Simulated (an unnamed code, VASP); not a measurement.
# Cross-check of SnS between VASP and the unnamed code, part 2 of 3

Aim: how closely do two programs agree when they are given the same cell, functional and k mesh? The cell is taken from a series of VASP runs on this material, whose earlier steps may have relaxed, scaled or displaced it; both programs get it as it stands.

VASP 6.6.1 and the unnamed code.

So far: Set-up; the unnamed code: zone-centre phonons, PBEsol.

In doubt: the program warns that the response may not be converged on this k-mesh, which bears on dielectric and field responses.

### 3. VASP: zone-centre phonons, PBEsol

Level of this step: PBEsol; plane waves and PAW (Sn_d, S) (VASP).

The same cell, functional and mesh now go to VASP, with its own data sets and cutoff.

Lines of VASP's logs that name or quote its potential files are left out.

The input, INCAR:

```
SYSTEM = SnS
PREC = Accurate
ENCUT = 500
EDIFF = 1E-08
NELM = 100
ISMEAR = 0
SIGMA = 0.03
LREAL = .FALSE.
ALGO = Normal
GGA = PS
NBANDS = 16
LORBIT = 11
LWAVE = .FALSE.
LCHARG = .FALSE.
KPAR = 4
IBRION = 8
LEPSILON = .TRUE.
LPEAD = .TRUE.
ISIF = 2
```

The input, POSCAR:

```
SnS
1.0
    0.0000000000      2.8916629284      2.8916629284
    2.8916629284      0.0000000000      2.8916629284
    2.8916629284      2.8916629284      0.0000000000
Sn S
1 1
Direct
    0.5000000000      0.5000000000      0.5000000000
    0.0000000000      0.0000000000      0.0000000000
```

The input, KPOINTS:

```
Automatic mesh
0
Gamma
12 12 12
0 0 0
```

PAW data sets: Sn_d and S (PBE family, release 64).

Launch:

```bash
$ mpirun -np 4 vasp_std
```

The log of the run:

```text
[banner, memory and clock lines left out]
running    4 mpi-ranks, on    1 nodes
 distrk:  each k-point on    1 cores,    4 groups
 distr:  one band on    1 cores,    1 groups

 POSCAR found type information on POSCAR SnS
 POSCAR found :  2 types and       2 ions
|                                                                             |
|               ----> ADVICE to this user running VASP <----                  |
|                                                                             |
|     You enforced a specific xc type in the INCAR file but a different       |
|     [... a line on the potential file left out ...]
|     I HOPE YOU KNOW WHAT YOU ARE DOING!                                     |
|                                                                             |

 LDA part: xc-table for (Slater+PW92), standard interpolation
 POSCAR, INCAR and KPOINTS ok, starting setup
 FFT: planning ... GRIDC
 FFT: planning ... GRID_SOFT
 FFT: planning ... GRID
 WAVECAR not read
 entering main loop
       N       E                     dE             d eps       ncg     rms          rms(c)
DAV:   1     0.120935737978E+03    0.12094E+03   -0.98858E+03  2352   0.158E+03
DAV:   2     0.743976978819E+00   -0.12019E+03   -0.11726E+03  2528   0.367E+02
DAV:   3    -0.953824731891E+01   -0.10282E+02   -0.10216E+02  2936   0.887E+01
DAV:   4    -0.977181220670E+01   -0.23356E+00   -0.23349E+00  2912   0.150E+01
DAV:   5    -0.977841840267E+01   -0.66062E-02   -0.66061E-02  3192   0.243E+00    0.574E+00
DAV:   6    -0.950986147648E+01    0.26856E+00   -0.77544E-01  3488   0.561E+00    0.370E+00
DAV:   7    -0.950729651535E+01    0.25650E-02   -0.77942E-02  2984   0.145E+00    0.174E+00
DAV:   8    -0.950670926522E+01    0.58725E-03   -0.79816E-03  2888   0.765E-01    0.862E-02
DAV:   9    -0.950660895403E+01    0.10031E-03   -0.11599E-03  3536   0.235E-01    0.627E-02
DAV:  10    -0.950665708838E+01   -0.48134E-04   -0.13021E-04  2880   0.813E-02    0.150E-02
DAV:  11    -0.950665848065E+01   -0.13923E-05   -0.62078E-06  3136   0.188E-02    0.578E-03
DAV:  12    -0.950665840306E+01    0.77591E-07   -0.55501E-07  3016   0.850E-03    0.208E-03
DAV:  13    -0.950665834552E+01    0.57536E-07   -0.49670E-08  2984   0.155E-03    0.232E-04
DAV:  14    -0.950665831565E+01    0.29873E-07   -0.37465E-09  2200   0.835E-04    0.213E-04
DAV:  15    -0.950665831814E+01   -0.24934E-08   -0.45650E-10  1824   0.166E-04
   1 F= -.95066583E+01 E0= -.95066583E+01  d E =-.930396E-11
 Linear response reoptimize wavefunctions to high precision
DAV:   1    -0.950665832246E+01   -0.43228E-08   -0.16145E-10  1952   0.151E-04
DAV:   2    -0.950665832245E+01    0.11823E-10   -0.38492E-11  1736   0.512E-05
 Linear response to external field (no local field effect), progress :
  Direction:   1
       N       E                     dE             d eps       ncg     rms          rms(c)
RMM:   1    -0.581773440652E+01   -0.58177E+01   -0.31750E+01  1819   0.976E+00
RMM:   2    -0.225683534781E+02   -0.16751E+02   -0.38248E-01  2351   0.231E+00
RMM:   3    -0.225893009418E+02   -0.20947E-01   -0.16320E-02  2550   0.537E-01
RMM:   4    -0.225894379741E+02   -0.13703E-03   -0.38355E-04  2457   0.103E-01
RMM:   5    -0.225894447626E+02   -0.67884E-05   -0.62275E-05  2543   0.298E-02
RMM:   6    -0.225894443085E+02    0.45404E-06   -0.60471E-06  2504   0.723E-03
RMM:   7    -0.225894445867E+02   -0.27820E-06   -0.47465E-05  2584   0.282E-03
RMM:   8    -0.225894443431E+02    0.24361E-06   -0.86572E-05  2171   0.535E-04
RMM:   9    -0.225894442725E+02    0.70645E-07    0.71394E-05  1600   0.205E-04
RMM:  10    -0.225894443843E+02   -0.11181E-06   -0.15007E-05   765   0.101E-04
RMM:  11    -0.225894443576E+02    0.26633E-07    0.33498E-06   450   0.793E-05
RMM:  12    -0.225894443091E+02    0.48508E-07    0.74500E-07   358   0.761E-05
RMM:  13    -0.225894443160E+02   -0.68415E-08   -0.15109E-06   325   0.747E-05
RMM:  14    -0.225894443382E+02   -0.22227E-07    0.82776E-07   316   0.749E-05
 change of polarisation eV/A/(eV/A) component  1 :    45.179    -1.189    35.757
 dielectric tensor                  component  1 :   170.055    -4.450   133.799
 Linear response to external field (no local field effect), progress :
  Direction:   2
       N       E                     dE             d eps       ncg     rms          rms(c)
RMM:   1    -0.446781103148E+01   -0.44678E+01   -0.28957E+01  1850   0.932E+00
RMM:   2    -0.912145447280E+01   -0.46536E+01   -0.12242E-01  2356   0.237E+00
RMM:   3    -0.913884223449E+01   -0.17388E-01   -0.11473E-02  2543   0.516E-01
RMM:   4    -0.913890167687E+01   -0.59442E-04   -0.26263E-04  2456   0.100E-01
RMM:   5    -0.913890545136E+01   -0.37745E-05   -0.34378E-05  2529   0.273E-02
RMM:   6    -0.913890550175E+01   -0.50395E-07   -0.24704E-07  2524   0.744E-03
[...]
RMM:  11    -0.913890553008E+01   -0.16853E-09    0.20245E-07   440   0.712E-05
RMM:  12    -0.913890552979E+01    0.28964E-09    0.65074E-07   385   0.689E-05
RMM:  13    -0.913890553076E+01   -0.97717E-09    0.27613E-07   354   0.684E-05
RMM:  14    -0.913890552962E+01    0.11445E-08   -0.31925E-07   353   0.683E-05
 change of polarisation eV/A/(eV/A) component  2 :    -1.189    18.278    -3.967
 dielectric tensor                  component  2 :    -4.450    69.394   -14.843
[...]
change of polarisation eV/A/(eV/A) component  1 :    46.518    10.281    23.516
 dielectric tensor                  component  1 :   175.065    38.472    87.995
 Linear response to external field, progress :
  Direction:   2
       N       E                     dE             d eps       ncg     rms          rms(c)
RMM:   1    -0.411010193894E+01   -0.41101E+01   -0.25095E+01  4289   0.849E+00
RMM:   2    -0.114818935283E+02   -0.73718E+01   -0.21603E-01  5386   0.209E+00    0.332E+00
RMM:   3    -0.113553902110E+02    0.12650E+00   -0.11032E-01  8031   0.247E+00    0.178E+00
RMM:   4    -0.114616588154E+02   -0.10627E+00   -0.10822E-01  9892   0.236E+00    0.550E-01
RMM:   5    -0.115032614590E+02   -0.41603E-01   -0.63054E-03  9845   0.665E-01    0.125E-01
RMM:   6    -0.115128421873E+02   -0.95807E-02   -0.47127E-04 10284   0.160E-01    0.582E-02
RMM:   7    -0.115149669940E+02   -0.21248E-02   -0.17882E-04  9148   0.580E-02    0.122E-02
RMM:   8    -0.115155869663E+02   -0.61997E-03   -0.33592E-04  9625   0.259E-02    0.454E-03
RMM:   9    -0.115154501656E+02    0.13680E-03    0.75918E-05  9505   0.976E-03    0.107E-03
RMM:  10    -0.115154539080E+02   -0.37423E-05   -0.75076E-05 10759   0.308E-03    0.398E-04
RMM:  11    -0.115154638441E+02   -0.99362E-05    0.11769E-05 10323   0.886E-04    0.262E-04
RMM:  12    -0.115154618631E+02    0.19810E-05    0.12440E-06 10100   0.346E-04    0.653E-05
RMM:  13    -0.115154617955E+02    0.67619E-07    0.22576E-06  8666   0.131E-04    0.864E-06
 change of polarisation eV/A/(eV/A) component  2 :    -1.972    22.527     9.589
 dielectric tensor                  component  2 :    -7.380    85.294    35.881
 Linear response to external field, progress :
  Direction:   3
       N       E                     dE             d eps       ncg     rms          rms(c)
RMM:   1    -0.411992924471E+01   -0.41199E+01   -0.25163E+01  4290   0.850E+00
RMM:   2    -0.115111254975E+02   -0.73912E+01   -0.21636E-01  5386   0.209E+00    0.330E+00
RMM:   3    -0.113867526681E+02    0.12437E+00   -0.10842E-01  8012   0.244E+00    0.177E+00
RMM:   4    -0.114918708292E+02   -0.10512E+00   -0.10702E-01  9895   0.235E+00    0.545E-01
RMM:   5    -0.115329135451E+02   -0.41043E-01   -0.62109E-03  9842   0.660E-01    0.124E-01
RMM:   6    -0.115422115440E+02   -0.92980E-02   -0.46646E-04 10292   0.159E-01    0.580E-02
RMM:   7    -0.115443264748E+02   -0.21149E-02   -0.17379E-04  9151   0.580E-02    0.122E-02
RMM:   8    -0.115449250477E+02   -0.59857E-03   -0.34901E-04  9639   0.260E-02    0.459E-03
RMM:   9    -0.115447974776E+02    0.12757E-03   -0.25931E-05  9469   0.967E-03    0.105E-03
RMM:  10    -0.115447996826E+02   -0.22050E-05   -0.51501E-05 10774   0.313E-03    0.401E-04
RMM:  11    -0.115448096433E+02   -0.99607E-05    0.55639E-06 10294   0.918E-04    0.271E-04
RMM:  12    -0.115448077850E+02    0.18583E-05    0.27824E-06 10080   0.362E-04    0.646E-05
RMM:  13    -0.115448077754E+02    0.95323E-08    0.26990E-06  8815   0.134E-04    0.847E-06
 change of polarisation eV/A/(eV/A) component  3 :    11.022    -3.720    22.592
 dielectric tensor                  component  3 :    41.244   -13.919    85.538
 Linear response DOF=           2
 Linear response progress:
  Degree of freedom:   1/  2
       N       E                     dE             d eps       ncg     rms          rms(c)
RMM:   1    -0.212830727154E+00   -0.21283E+00    0.29876E-01  6310   0.104E+01
RMM:   2    -0.218072942127E+00   -0.52422E-02   -0.11746E-02  9294   0.893E-01    0.756E-02
RMM:   3    -0.217812730971E+00    0.26021E-03   -0.96244E-04 10010   0.246E-01    0.395E-02
RMM:   4    -0.217417423993E+00    0.39531E-03   -0.77915E-05  9995   0.742E-02    0.835E-03
RMM:   5    -0.217396646192E+00    0.20778E-04   -0.71829E-06 10482   0.222E-02    0.416E-03
RMM:   6    -0.217392129373E+00    0.45168E-05   -0.10122E-06 10188   0.746E-03    0.108E-03
RMM:   7    -0.217391754857E+00    0.37452E-06   -0.15732E-07 10657   0.281E-03    0.853E-04
RMM:   8    -0.217391266116E+00    0.48874E-06    0.53085E-07  9995   0.114E-03    0.970E-05
RMM:   9    -0.217390771747E+00    0.49437E-06    0.39155E-07 11085   0.511E-04    0.786E-05
RMM:  10    -0.217390720143E+00    0.51603E-07    0.28620E-07 11123   0.240E-04    0.658E-05
RMM:  11    -0.217390679841E+00    0.40303E-07    0.13143E-07 11169   0.137E-04    0.140E-05
RMM:  12    -0.217390575226E+00    0.10462E-06    0.83098E-08 10849   0.943E-05    0.140E-05
RMM:  13    -0.217390585618E+00   -0.10392E-07    0.32230E-08 11537   0.688E-05    0.296E-06
RMM:  14    -0.217390583259E+00    0.23593E-08    0.15566E-08  9517   0.571E-05    0.141E-06
 first order change of Fermi-energy  -0.25392E-04
 force on displaced ion       1 direction 1 :   0.074   0.000   0.000
 Born effective charge ion    1 direction 1 :   5.884   0.000   0.000
 Linear response progress:
  Degree of freedom:   2/  2
       N       E                     dE             d eps       ncg     rms          rms(c)
RMM:   1    -0.106439716133E+00   -0.10644E+00    0.35744E-02 11139   0.161E+00
RMM:   2    -0.105323741165E+00    0.11160E-02   -0.23059E-03  9512   0.269E-01    0.963E-02
RMM:   3    -0.105688693946E+00   -0.36495E-03   -0.20383E-04  9782   0.790E-02    0.439E-02
RMM:   4    -0.106073491808E+00   -0.38480E-03   -0.55348E-05  9657   0.417E-02    0.107E-02
RMM:   5    -0.106082129768E+00   -0.86380E-05   -0.40586E-06 10060   0.137E-02    0.600E-03
RMM:   6    -0.106074496993E+00    0.76328E-05   -0.29985E-07 10062   0.345E-03    0.384E-03
RMM:   7    -0.106077201843E+00   -0.27049E-05   -0.64719E-08  9843   0.144E-03    0.585E-04
RMM:   8    -0.106076583515E+00    0.61833E-06    0.18327E-08 10471   0.402E-04    0.410E-04
RMM:   9    -0.106076427535E+00    0.15598E-06    0.15722E-07 10159   0.178E-04    0.281E-05
RMM:  10    -0.106076515789E+00   -0.88253E-07    0.79231E-07 11080   0.721E-05    0.205E-05
RMM:  11    -0.106076435578E+00    0.80211E-07    0.37312E-07 10382   0.441E-05    0.251E-06
RMM:  12    -0.106076454871E+00   -0.19293E-07    0.54702E-09  9952   0.348E-05    0.291E-07
RMM:  13    -0.106076454087E+00    0.78359E-09    0.11093E-07  7148   0.316E-05    0.388E-07
RMM:  14    -0.106076453065E+00    0.10222E-08    0.99615E-08  5110   0.310E-05    0.433E-08
 first order change of Fermi-energy  -0.25134E-03
 force on displaced ion       2 direction 1 :   0.058   0.000   0.000
 Born effective charge ion    2 direction 1 :  -5.977   0.000   0.000
 Born effective charges drift removed
 Linear response finished
```

[end of part 2 of 3]

[Lines on the potential files, build, host, timing and source positions are cut from VASP's logs without a mark.]

[Logs are printed without paths, hosts, clocks, repeated set-up lines and the standing remarks that a program may print on its own settings, such as how far it seeks lower states.]

[Hosts, paths, dates, database ids (printed as entryN), source tags and the programs' standing remarks are cut or masked in the printed files.]
